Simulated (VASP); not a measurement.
# InAg3 (Pm-3m) in VASP: relaxation of cell and atoms with r2SCAN

Aim: the relaxation of cell and atoms of InAg3 with r2SCAN.

Program: VASP 6.6.1. These are calculated values, not measurements. Logs are shortened: lines on timing, memory, paths and dates and some standing lists are left out, and cuts for length are marked.

## Step 1: The cell of the first run

The structure is cubic, space group Pm-3m (No. 221). Conventional cell: a = 4.172 Å, b = 4.172 Å, c = 4.172 Å, α = 90.00°, β = 90.00°, γ = 90.00°. In (site symmetry m-3m) has 12 Ag at 2.95 Å within 3.9 Å. Within 3.9 Å of Ag (site symmetry 4/mmm) lie 4 In at 2.95 Å and 8 Ag at 2.95 Å.

## Step 2: Relaxation of cell and atoms, r2SCAN, target pressure 1 GPa, at which the enthalpy is minimised

POSCAR reads:

```
InAg3
1.0
    4.1723797556      0.0000000000      0.0000000000
    0.0000000000      4.1723797556      0.0000000000
    0.0000000000      0.0000000000      4.1723797556
In Ag
1 3
Direct
    0.0000000000      0.0000000000      0.0000000000
    0.0000000000      0.5000000000      0.5000000000
    0.5000000000      0.0000000000      0.5000000000
    0.5000000000      0.5000000000      0.0000000000
```

INCAR.step1 reads:

```
  PREC = Accurate
  ENCUT = 600
  ISMEAR = 0
  SIGMA = 0.1
  LREAL = F
  LASPH = T
  NELM = 80
  GGA = PE
  ALGO = Normal
  EDIFF = 1E-4
  LWAVE = T
  LCHARG = F
```

INCAR.step2 reads:

```
  PREC = Accurate
  ENCUT = 600
  EDIFF = 1E-6
  ISMEAR = 0
  SIGMA = 0.1
  LREAL = F
  LASPH = T
  NELM = 80
  ALGO = Normal
  ISIF = 3
  LWAVE = F
  LCHARG = F
  METAGGA = R2SCAN
  LMIXTAU = T
  IBRION = 2
  NSW = 70
  EDIFFG = -0.008
  PSTRESS = 10.0
  ISTART = 1
```

KPOINTS reads:

```
regular mesh
0
Gamma
  10 10 10
```

Potentials or basis: VASP PAW PBE potentials, release 64 (In_d, Ag).

Launch:

```
cat potpaw_PBE.64/In_d/POTCAR potpaw_PBE.64/Ag/POTCAR > POTCAR
cp INCAR.step1 INCAR
mpirun -np 1 vasp_std > vasp.out
cp INCAR.step2 INCAR
mpirun -np 1 vasp_std > vasp.out
```

OUTCAR:

```text
PREC = Accurate
   ENCUT = 600
   EDIFF = 1E-6
   ISMEAR = 0
   LREAL = F
   LASPH = T
   NELM = 80
   ISIF = 3
   METAGGA = R2SCAN
   IBRION = 2
   NSW = 70
   EDIFFG = -0.008
   PSTRESS = 10.0
   ISTART = 1

 ion  position               nearest neighbor table
   1  0.000  0.000  0.000-   2 2.95   3 2.95   4 2.95   2 2.95   3 2.95   2 2.95   4 2.95   2 2.95
                             3 2.95   4 2.95   3 2.95   4 2.95
   2  0.000  0.500  0.500-   1 2.95   3 2.95   4 2.95   1 2.95   4 2.95   1 2.95   3 2.95   1 2.95
                             3 2.95   4 2.95   4 2.95   3 2.95
   3  0.500  0.000  0.500-   1 2.95   2 2.95   4 2.95   1 2.95   4 2.95   2 2.95   4 2.95   4 2.95
                             1 2.95   2 2.95   1 2.95   2 2.95
   4  0.500  0.500  0.000-   1 2.95   2 2.95   3 2.95   2 2.95   3 2.95   1 2.95   3 2.95   3 2.95
                             1 2.95   2 2.95   2 2.95   1 2.95

  LATTYP: Found a simple cubic cell.
 ALAT       =     4.1723797556

  Lattice vectors:

 A1 = (   4.1723797556,   0.0000000000,   0.0000000000)
 A2 = (   0.0000000000,   4.1723797556,   0.0000000000)
 A3 = (   0.0000000000,   0.0000000000,   4.1723797556)

Analysis of symmetry for initial positions (statically):
=====================================================================
 Subroutine PRICEL returns:
 Original cell was already a primitive cell.

 Routine SETGRP: Setting up the symmetry group for a
 simple cubic supercell.

 Subroutine GETGRP returns: Found 48 space group operations
 (whereof 48 operations were pure point group operations)
 out of a pool of 48 trial point group operations.

The static configuration has the point symmetry O_h .

Analysis of symmetry for dynamics (positions and initial velocities):
=====================================================================
 Subroutine PRICEL returns:
 Original cell was already a primitive cell.

 Routine SETGRP: Setting up the symmetry group for a
 simple cubic supercell.

 Subroutine GETGRP returns: Found 48 space group operations
 (whereof 48 operations were pure point group operations)
 out of a pool of 48 trial point group operations.

The dynamic configuration has the point symmetry O_h .

 Subroutine INISYM returns: Found 48 space group operations
 (whereof 48 operations are pure point group operations),
 and found     1 'primitive' translations

----------------------------------------------------------------------------------------

                                     Primitive cell

  volume of cell :      72.6359

  direct lattice vectors                    reciprocal lattice vectors
     4.172379756  0.000000000  0.000000000     0.239671377  0.000000000  0.000000000
[... 99 lines left out ...]
   TEBEG  =    0.0;   TEEND  =   0.0 temperature during run
   PSTRESS=   10.0 pullay stress
   NELECT =      46.0000    total number of electrons
   NUPDOWN=      -1.0000    fix difference up-down
   EMIN   =  10.00;   EMAX   =-10.00  energy-range for DOS
   EFERMI =   0.00;   METHOD = LEGACY
   ISMEAR =     0;   SIGMA  =   0.10  broadening in eV -4-tet -1-fermi 0-gaus
   EFERMI_NEDOS =   21; number of points for ismear=-14 and -15
   IALGO  =     38    algorithm
   IMIX   =      4    mixing-type and parameters
     AMIX     =   0.40;   BMIX     =  1.00
     AMIX_MAG =   1.60;   BMIX_MAG =  1.00
  volume/ion in A,a.u.               =      18.16       122.54
  Fermi-wavevector in a.u.,A,eV,Ry     =   1.405865  2.656700 26.891321  1.976456
  Thomas-Fermi vector in A             =   2.528283
   LORBIT       =      0    0 simple, 1 ext, 2 COOP (PROOUT), +10 PAW based schemes
   METAGGA = R2SCAN    functional components
   LHFCALC =     F    Hartree Fock is set to
   AEXX    =    0.0000 exact exchange contribution
   IVDW    =     0    specifies the selected vdW correction
   LEPSILON=     F    determine dielectric tensor
   LRPA    =     F    only Hartree local field effects (RPA)
 conjugate gradient relaxation of ions
 non-spin polarized calculation
 Gauss-broadening in eV      SIGMA  =   0.10
  energy-cutoff  :      600.00
  volume of cell :       72.64
 maximum number of plane-waves:      2469
 NGX is ok and might be reduce to    36
   NGX = 17   NGY = 17   NGZ = 17

 number of electron      46.0000008 magnetization

 Free energy of the ion-electron system (eV)
  ---------------------------------------------------
  ext. energy  EPLUGINS =         0.00000000
  ---------------------------------------------------
  free energy    TOTEN  =       -86.81679697 eV

  energy without entropy =      -86.81226478  energy(sigma->0) =      -86.81453087

 E-fermi :   9.0849     XC(G=0): -12.7914

 val. band max:        9.0768928982   @ k =   0.2000   0.1000   0.1000
 cond. band min:       9.1524397662   @ k =   0.5000   0.3000   0.3000
 fundamental gap:      0.0755468680
 Fermi energy:         9.0848926922

 k-point     1 :       0.0000    0.0000    0.0000
  band No.  band energies     occupation
      1      -6.3569      2.00000
      2      -6.3569      2.00000
      3      -6.3255      2.00000
      4      -6.3255      2.00000
      5      -6.3255      2.00000
      6      -0.5704      2.00000
[... 709 lines left out ...]
     26      14.3154      0.00000
     27      14.6015      0.00000

 [... further k-points ...]

------------------------ aborting loop because EDIFF is reached ----------------------------------------

  FORCE on cell =-STRESS in cart. coord.  units (eV):
  Direction    XX          YY          ZZ          XY          YZ          ZX
  --------------------------------------------------------------------------------------
  -------------------------------------------------------------------------------------
  Total        0.4804273      0.4804273      0.4804273     -0.0000000      0.0000000     -0.0000000
  in kB       10.5970926     10.5970926     10.5970926     -0.0000000      0.0000000     -0.0000000
  external PRESSURE =       0.5970926 kB  Pullay stress =      10.0000000 kB

 VOLUME and BASIS-vectors are now :
 -----------------------------------------------------------------------------
  energy-cutoff  :      600.00
  volume of cell :       72.64
      direct lattice vectors                 reciprocal lattice vectors
     4.172379756  0.000000000  0.000000000     0.239671377  0.000000000  0.000000000
     0.000000000  4.172379756  0.000000000     0.000000000  0.239671377  0.000000000
     0.000000000  0.000000000  4.172379756     0.000000000  0.000000000  0.239671377

 POSITION                                       TOTAL-FORCE (eV/Angst)
 -----------------------------------------------------------------------------------
      0.00000      0.00000      0.00000         0.000000      0.000000      0.000000
      0.00000      2.08619      2.08619         0.000000      0.000000      0.000000
      2.08619      0.00000      2.08619         0.000000      0.000000      0.000000
      2.08619      2.08619      0.00000         0.000000      0.000000      0.000000
 -----------------------------------------------------------------------------------
    total drift:                                0.000000      0.000000      0.000000

  FREE ENERGIE OF THE ION-ELECTRON SYSTEM (eV)
  ---------------------------------------------------
  free  energy   TOTEN  =       -86.8167969654 eV

  energy  without entropy=      -86.8122647803  energy(sigma->0) =      -86.81453087

  enthalpy is  TOTEN    =       -86.3634393595 eV   P V=        0.4533576059

 reached required accuracy - stopping structural energy minimisation
```

OUTCAR.step1:

```text
PREC = Accurate
   ENCUT = 600
   ISMEAR = 0
   LREAL = F
[... 953 lines left out ...]
      0.00000      0.00000      0.00000         0.000000      0.000000      0.000000
      0.00000      2.08619      2.08619         0.000000      0.000000      0.000000
      2.08619      0.00000      2.08619         0.000000      0.000000      0.000000
      2.08619      2.08619      0.00000         0.000000      0.000000      0.000000
 -----------------------------------------------------------------------------------
    total drift:                                0.000000      0.000000      0.000000

  FREE ENERGIE OF THE ION-ELECTRON SYSTEM (eV)
  ---------------------------------------------------
  free  energy   TOTEN  =       -10.8284939982 eV

  energy  without entropy=      -10.8231661058  energy(sigma->0) =      -10.82583005
```

OSZICAR.step1:

```text
N       E                     dE             d eps       ncg     rms          rms(c)
DAV:   1     0.431201800519E+03    0.43120E+03   -0.24978E+04  3024   0.229E+03
DAV:   2     0.196157463615E+02   -0.41159E+03   -0.39709E+03  3182   0.512E+02
DAV:   3    -0.109828447475E+02   -0.30599E+02   -0.29574E+02  3230   0.136E+02
DAV:   4    -0.118174624589E+02   -0.83462E+00   -0.83059E+00  3392   0.211E+01
DAV:   5    -0.118475849927E+02   -0.30123E-01   -0.30115E-01  4066   0.436E+00    0.952E+00
DAV:   6    -0.108722451012E+02    0.97534E+00   -0.41773E+00  3116   0.176E+01    0.625E+00
DAV:   7    -0.108426104641E+02    0.29635E-01   -0.95093E-02  3486   0.317E+00    0.347E+00
DAV:   8    -0.108290379422E+02    0.13573E-01   -0.19914E-02  4079   0.167E+00    0.297E-01
DAV:   9    -0.108284633449E+02    0.57460E-03   -0.29547E-03  3928   0.754E-01    0.130E-01
DAV:  10    -0.108284939982E+02   -0.30653E-04   -0.20293E-04  2720   0.139E-01
   1 F= -.10828494E+02 E0= -.10825830E+02  d E =-.532789E-02
```

It took 5.1 min on 1 thread of AMD EPYC 9R45 (Zen 5), shared host; peak memory 0.27 GiB.

What came out:

* Free energy: -86.8168 eV
* Pressure after relaxing: 1.1 GPa
* Band gap on the k mesh: zero (bands 23 and 24 overlap by 5.24 eV)

Final structure:
```cif
data_structure
_symmetry_space_group_name_H-M 'P 1'
_symmetry_Int_Tables_number 1
_cell_length_a 4.1724
_cell_length_b 4.1724
_cell_length_c 4.1724
_cell_angle_alpha 90.000
_cell_angle_beta 90.000
_cell_angle_gamma 90.000
_cell_volume 72.64
loop_
_atom_site_label
_atom_site_type_symbol
_atom_site_fract_x
_atom_site_fract_y
_atom_site_fract_z
_atom_site_occupancy
In1 In 0.00000 0.00000 0.00000 1
Ag1 Ag 0.00000 0.50000 0.50000 1
Ag2 Ag 0.50000 0.00000 0.50000 1
Ag3 Ag 0.50000 0.50000 0.00000 1
```

Caveat: the relaxation stopped at its first step, so nothing moved; the cell is relaxed towards a set pressure, so the run minimises the enthalpy, not the energy; the PAW data sets were made with another functional, which shifts forces and pressure a little; spin-orbit coupling is left out, which moves the levels of the heavy elements.

The gap in the log of VASP goes by the Fermi energy; the results here count the filled bands.